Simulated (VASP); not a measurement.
**GW on SnS2 (Berndtite-2T)**

How does the gap of SnS2 (Berndtite-2T) change from the starting functional to GW? The cell is of the CdI2 type, one of the forms listed for this formula. The start is a cell from a database of measured crystal structures.

Program: VASP 6.6.1. Level of theory: PBE; plane waves and PAW (Sn_d_GW, S_GW), in the first sound run; inputs show where later runs differ. Results are calculated unless marked as measured.

This is a report of a sequence of runs, with most program output left out.

The database entry behind the starting cell differs from later determinations by our own check (c about 0.5 % short), so it need not match the best structure at ambient conditions.

### Step 1. Set-up

It takes space group P-3m1 (No. 164, trigonal). The conventional cell has a = 3.639 Å, b = 3.639 Å, c = 5.868 Å, α = 90.00°, β = 90.00°, γ = 120.00°. Nearest to Sn lie 6 S at 2.56 Å. Nearest to S lie 3 Sn at 2.56 Å. Farther neighbours and most contacts between anions are not listed.

Structure file:

```xyz
3
Lattice="3.6390 0.0000 0.0000 -1.8195 3.1515 0.0000 0.0000 0.0000 5.8680" Properties=species:S:1:pos:R:3 pbc="T T T"
Sn    0.0000    0.0000    0.0000
S     0.0000    2.1010    1.4670
S     1.8195    1.0505    4.4010
```

### Step 2. Ground state, k-mesh 3×3×2

The orbitals come from a self-consistent PBE run with a tight EDIFF and a narrow smearing. KPOINTS_OPT adds the bands along a path, which shows whether the mesh holds the band edges.

Contents of INCAR:

```
SYSTEM = SnS2
PREC = Accurate
ENCUT = 300
EDIFF = 1E-08
NELM = 100
ISMEAR = 0
SIGMA = 0.01
LREAL = .FALSE.
ALGO = Normal
GGA = PE
NBANDS = 19
LORBIT = 11
LWAVE = .TRUE.
LCHARG = .FALSE.
KPAR = 2
```

Contents of POSCAR:

```
SnS2
1.0
    3.6390000000      0.0000000000      0.0000000000
   -1.8195000000      3.1514664444      0.0000000000
    0.0000000000      0.0000000000      5.8680000000
Sn S
1 2
Direct
    0.0000000000      0.0000000000      0.0000000000
    0.3333333333      0.6666666667      0.2500000000
    0.6666666667      0.3333333333      0.7500000000
```

Contents of KPOINTS:

```
Automatic mesh
0
Gamma
3 3 2
0 0 0
```

Contents of KPOINTS_OPT:

```
Line mode
12
Line-mode
Reciprocal
  0.00000000   0.00000000   0.00000000 GAMMA
  0.50000000   0.00000000   0.00000000 M

  0.50000000   0.00000000   0.00000000 M
  0.33333333   0.33333333   0.00000000 K

  0.33333333   0.33333333   0.00000000 K
  0.00000000   0.00000000   0.00000000 GAMMA

  0.00000000   0.00000000   0.00000000 GAMMA
  0.00000000   0.00000000   0.50000000 A

  0.00000000   0.00000000   0.50000000 A
  0.50000000   0.00000000   0.50000000 L

  0.50000000   0.00000000   0.50000000 L
  0.33333333   0.33333333   0.50000000 H

  0.33333333   0.33333333   0.50000000 H
  0.00000000   0.00000000   0.50000000 A

  0.50000000   0.00000000   0.50000000 L
  0.50000000   0.00000000   0.00000000 M

  0.33333333   0.33333333   0.00000000 K
  0.33333333   0.33333333   0.50000000 H
```

The projector-augmented-wave data sets are Sn_d_GW and S_GW (PBE family, release 64).

Started as:

```
$ mpirun -np 8 vasp_std
```

It took 7.6 s on 8 MPI ranks of Intel Xeon 6975P-C (Granite Rapids), shared host; peak memory 1 GiB; 45 s of CPU time.

This step gave:

```
free energy (TOTEN)               : -12.78 eV
Fermi energy                      : 4.022 eV
pressure                          : 4.779 GPa
least gap on mesh and path        : 1.398 eV
least direct gap on mesh and path : 1.915 eV
```

The highest empty bands on the path are converged less tightly, to about 0.1 eV. Electronic bands along the path, in eV, zero at the valence-band top; v1 is the highest filled band, c1 the lowest empty one:

| point | v4 | v3 | v2 | v1 | c1 | c2 | c3 | c4 |
| --- | --- | --- | --- | --- | --- | --- | --- | --- |
| Γ | -0.67 | -0.38 | -0.38 | -0.01 | 1.93 | 3.61 | 5.39 | 5.39 |
| 0.45 of the way | -2.01 | -1.79 | -0.15 | -0.15 | 2.71 | 4.61 | 6.08 | 6.10 |
| M | -2.79 | -2.61 | -1.07 | -0.31 | 1.69 | 4.43 | 5.91 | 6.08 |
| 0.45 of the way | -3.16 | -2.75 | -1.10 | -1.10 | 2.06 | 5.59 | 5.94 | 6.69 |
| K | -3.62 | -3.27 | -1.45 | -1.45 | 2.01 | 6.96 | 6.96 | 7.72 |
| 0.45 of the way | -3.44 | -1.50 | -1.34 | -0.24 | 2.68 | 5.84 | 5.95 | 6.50 |
| Γ | -0.67 | -0.38 | -0.38 | -0.01 | 1.93 | 3.61 | 5.39 | 5.39 |
| 0.55 of the way | -0.73 | -0.73 | -0.30 | -0.30 | 2.70 | 3.66 | 5.23 | 5.23 |
| A | -0.76 | -0.76 | -0.25 | -0.25 | 3.09 | 3.69 | 5.12 | 5.12 |
| 0.55 of the way | -1.87 | -1.71 | -1.28 | -0.45 | 2.19 | 5.09 | 6.22 | 6.50 |
| L | -2.44 | -1.85 | -0.77 | -0.66 | 1.47 | 4.65 | 5.49 | 6.34 |
| 0.55 of the way | -3.61 | -2.74 | -0.57 | -0.39 | 2.47 | 5.21 | 5.79 | 6.39 |
| H | -4.14 | -3.65 | -0.37 | -0.37 | 3.06 | 5.33 | 5.33 | 7.05 |
| 0.45 of the way | -2.84 | -1.94 | -0.81 | -0.80 | 2.74 | 5.35 | 6.35 | 6.37 |
| A | -0.76 | -0.76 | -0.25 | -0.25 | 3.09 | 3.69 | 5.12 | 5.12 |
| jump to L | -2.44 | -1.85 | -0.77 | -0.66 | 1.47 | 4.65 | 5.49 | 6.34 |
| 0.55 of the way | -2.54 | -2.46 | -0.78 | -0.46 | 1.46 | 4.51 | 6.21 | 6.41 |
| M | -2.79 | -2.61 | -1.07 | -0.31 | 1.69 | 4.43 | 5.91 | 6.08 |
| jump to K | -3.62 | -3.27 | -1.45 | -1.45 | 2.01 | 6.96 | 6.96 | 7.72 |
| 0.45 of the way | -3.88 | -3.44 | -0.97 | -0.97 | 2.43 | 6.19 | 6.19 | 7.44 |
| H | -4.14 | -3.65 | -0.37 | -0.37 | 3.06 | 5.33 | 5.33 | 7.05 |

Of the projections kept (Sn, S), the largest for each band there; the rest of the weight can lie on other orbitals:

| point | v4 | v3 | v2 | v1 | c1 | c2 | c3 | c4 |
| --- | --- | --- | --- | --- | --- | --- | --- | --- |
| Γ | S 0.79 | S 0.89 | S 0.89 | S 0.90 | S 0.51 | Sn 0.60 | Sn 0.72 | Sn 0.72 |
| M | S 0.78 | S 0.68 | S 0.86 | S 0.90 | Sn 0.52 | Sn 0.56 | S 0.63 | Sn 0.59 |
| K | S 0.68 | S 0.64 | S 0.90 | S 0.90 | S 0.51 | S 0.62 | S 0.62 | Sn 0.51 |
| Γ | S 0.79 | S 0.89 | S 0.89 | S 0.90 | S 0.51 | Sn 0.60 | Sn 0.72 | Sn 0.72 |
| A | S 0.80 | S 0.80 | S 0.88 | S 0.88 | S 0.53 | Sn 0.62 | Sn 0.74 | Sn 0.74 |
| L | S 0.66 | S 0.76 | S 0.88 | S 0.90 | Sn 0.51 | S 0.62 | Sn 0.61 | S 0.51 |

The cell has a gap of 1.40 eV on mesh and path and a pressure of +4.8 GPa, which holds the misfit of the given cell and coordinates with this functional, and any error of cutoff, mesh and data sets. Spin-orbit coupling is left out, which can shift or reorder these edges. Forces of up to 0.17 eV/Å remain in these settings.

### Step 3. Empty bands, k-mesh 3×3×2

ALGO = Exact makes the empty bands from the converged ground state in one step. LOPTICS writes the k-derivatives of the orbitals (WAVEDER), which give the long-wavelength limit of the screening.

Contents of INCAR:

```
SYSTEM = SnS2
PREC = Accurate
ENCUT = 300
ISMEAR = 0
SIGMA = 0.01
LREAL = .FALSE.
GGA = PE
NBANDS = 160
ALGO = Exact
NELM = 1
LWAVE = .TRUE.
LCHARG = .FALSE.
LOPTICS = .TRUE.
NEDOS = 1000
CSHIFT = 0.1
```

POSCAR is that of step 2.

KPOINTS is that of step 2.

Started as:

```
$ mpirun -np 8 vasp_std
```

Elapsed: 3 s, on 8 MPI ranks; peak memory 1 GiB; 15 s of CPU time.

The gap is read on the k-mesh alone, so it is an upper bound where the band edges lie off the mesh.

A gap read on the k-mesh alone can miss the band edges.

This step gave:

- gap on the k-mesh: 1.887 eV
- least direct gap on the k-mesh: 1.942 eV

WAVECAR now holds 160 bands for 26 electrons. Its independent-particle dielectric tensor has xx, yy, zz = 14.3, 14.3, 9.4 on this mesh, which isn't tested for convergence in mesh or bands and lacks local fields.

### Step 4. G0W0, k-mesh 3×3×2

This step: G0W0 on PBE; plane waves and PAW (Sn_d_GW, S_GW) (VASP 6.6.1).

One pass of GW corrects the levels to first order, with G and W from the starting orbitals.

Contents of INCAR:

```
SYSTEM = SnS2
PREC = Accurate
ENCUT = 300
ISMEAR = 0
SIGMA = 0.01
LREAL = .FALSE.
GGA = PE
NBANDS = 160
ALGO = EVGW0
NELMGW = 1
ENCUTGW = 100
NOMEGA = 48
PRECFOCK = Fast
NBANDSGW = 24
LWAVE = .FALSE.
LCHARG = .FALSE.
```

POSCAR is that of step 3.

KPOINTS is that of step 3.

Started as:

```
$ mpirun -np 8 vasp_std
```

The job ended after 12 s (8 MPI ranks; peak memory 1.2 GiB; 75 s of CPU time).

Numbers from this step:

```
quasiparticle gap on the mesh                 : 2.638 eV
smallest direct quasiparticle gap on the mesh : 2.727 eV
gap of the starting orbitals on the mesh      : 1.887 eV
```

GW takes the gap from 1.887 to 2.638 eV. The mesh misses a band edge: at the starting level the path gave a gap 0.49 eV smaller. Spin-orbit coupling is left out. The value holds for 160 bands, ENCUTGW = 100 eV and this mesh, and isn't shown to be converged in them.

### Step 5. Ground state, k-mesh 6×6×4

This step: PBE; plane waves and PAW (Sn_d_GW, S_GW) (VASP 6.6.1).

Many-body steps start from the orbitals of a self-consistent run, here PBE. EDIFF is tight for accurate orbitals, and a narrow smearing avoids fractional occupations.

Contents of INCAR:

```
SYSTEM = SnS2
PREC = Accurate
ENCUT = 300
EDIFF = 1E-08
NELM = 100
ISMEAR = 0
SIGMA = 0.01
LREAL = .FALSE.
ALGO = Normal
GGA = PE
NBANDS = 19
LORBIT = 11
LWAVE = .TRUE.
LCHARG = .FALSE.
KPAR = 8
```

POSCAR is that of step 4.

Contents of KPOINTS:

```
Automatic mesh
0
Gamma
6 6 4
0 0 0
```

Started as:

```
$ mpirun -np 8 vasp_std
```

It took 3.2 s on 8 MPI ranks; peak memory 1.4 GiB.

Numbers from this step:

| Item | Value |
| --- | --- |
| free energy (TOTEN) | -13.09 eV |
| Fermi energy | 3.995 eV |
| pressure | 3.668 GPa |
| gap on the k-mesh | 1.462 eV |
| least direct gap on the k-mesh | 1.941 eV |

The cell has a gap of 1.46 eV on this mesh and a pressure of +3.7 GPa, which holds the misfit of the given cell and coordinates with this functional, and any error of cutoff, mesh and data sets. Spin-orbit coupling is left out, which can shift or reorder these edges. Forces of up to 0.25 eV/Å remain in these settings.

### Step 6. Empty bands, k-mesh 6×6×4

The empty bands are made again, for the run that follows.

Contents of INCAR:

```
SYSTEM = SnS2
PREC = Accurate
ENCUT = 300
ISMEAR = 0
SIGMA = 0.01
LREAL = .FALSE.
GGA = PE
NBANDS = 160
ALGO = Exact
NELM = 1
LWAVE = .TRUE.
LCHARG = .FALSE.
LOPTICS = .TRUE.
NEDOS = 1000
CSHIFT = 0.1
```

POSCAR is that of step 5.

KPOINTS is that of step 5.

Started as:

```
$ mpirun -np 8 vasp_std
```

It took 8.2 s on 8 MPI ranks; peak memory 1.4 GiB; 48 s of CPU time.

### Step 7. G0W0, k-mesh 6×6×4

This step: G0W0 on PBE; plane waves and PAW (Sn_d_GW, S_GW) (VASP 6.6.1).

The mesh goes to 6×6×4.

Contents of INCAR:

```
SYSTEM = SnS2
PREC = Accurate
ENCUT = 300
ISMEAR = 0
SIGMA = 0.01
LREAL = .FALSE.
GGA = PE
NBANDS = 160
ALGO = EVGW0
NELMGW = 1
ENCUTGW = 100
NOMEGA = 48
PRECFOCK = Fast
NBANDSGW = 24
LWAVE = .FALSE.
LCHARG = .FALSE.
```

POSCAR is that of step 6.

KPOINTS is that of step 6.

Started as:

```
$ mpirun -np 8 vasp_std
```

Run time: 5.4 min. Hardware: 8 MPI ranks; peak memory 2.1 GiB; 35 min of CPU time.

Numbers from this step:

* quasiparticle gap on the mesh: 2.268 eV
* smallest direct quasiparticle gap on the mesh: 2.726 eV
* gap of the starting orbitals on the mesh: 1.462 eV

The gap is now 2.268 eV, -370 meV against the GW run before. Spin-orbit coupling is left out.

### Step 8. Summary

This step: GW series: G0W0 on PBE; plane waves and PAW (VASP 6.6.1).

No new run; the numbers come from the runs before.

Cost is wall time times ranks on a shared host, with the step that makes the empty bands. GW runs:

| level | bands | ENCUTGW (eV) | NOMEGA | k mesh | starting gap (eV) | quasiparticle gap (eV) | direct gap (eV) | cost (core minutes) |
| --- | --- | --- | --- | --- | --- | --- | --- | --- |
| G0W0 | 160 | 100 | 48 | 3x3x2 | 1.887 | 2.638 | 2.727 | 2.05 |
| G0W0 | 160 | 100 | 48 | 6x6x4 | 1.462 | 2.268 | 2.727 | 44.44 |

### Step 9. Outcome

* G0W0 on PBE, 160 bands, ENCUTGW 100 eV, NOMEGA 48, mesh 3×3×2: 1.887 → 2.638 eV
* G0W0 on PBE, 160 bands, ENCUTGW 100 eV, NOMEGA 48, mesh 6×6×4: 1.462 → 2.268 eV

G0W0 gives a quasiparticle gap of 2.268 eV on the mesh, 0.81 eV over the PBE gap on the same mesh. On mesh and path the starting valence top lies at Γ, or a path point next to it and level with it, and the conduction bottom at (0.5, 0, 0.318), so the starting gap is indirect. Gaps are read on each mesh, so part of the change can come from which k points the mesh holds. Bands and response cutoff weren't varied, and band edges off the mesh aren't seen. In Sn_d_GW the d shell is in the valence without all the semicore s and p states of the same shell; those stay frozen in the core, and how far that moves the GW gap wasn't tested here. Spin-orbit coupling is left out; with Sn in the cell it can split or shift band edges, by an amount that depends on which atoms form them and isn't tested here. The given cell is kept, although it stands at +4.8 GPa at PBE and ENCUT = 300 eV, which holds the mismatch of the given cell with this functional and any basis-set error. The atoms weren't relaxed and carry forces of up to 0.17 eV/Å at PBE in the first static run, so the numbers belong to the given coordinates, and a relaxation would change them. Not tabulated here, as repeats of values shown or as unfit to read for their mesh, reference level or band range: eps2 curves (empty bands); eps1 curves and static values (empty bands); gaps (empty bands).

[Lines on the potential files, build, host, timing and source positions are cut from VASP's logs without a mark.]

[Logs are printed without paths, hosts, clocks, repeated set-up lines and the standing remarks that a program may print on its own settings, such as how far it seeks lower states.]

[Hosts, paths, dates, database ids (printed as entryN), source tags and the programs' standing remarks are cut or masked in the printed files.]

[Pressures printed for these runs are not shown converged in the cutoff: they can be off by several GPa and have the wrong sign.]

[In band tables of VASP the shares of atoms and orbitals are scaled to a sum of 1 inside the atoms' spheres.]
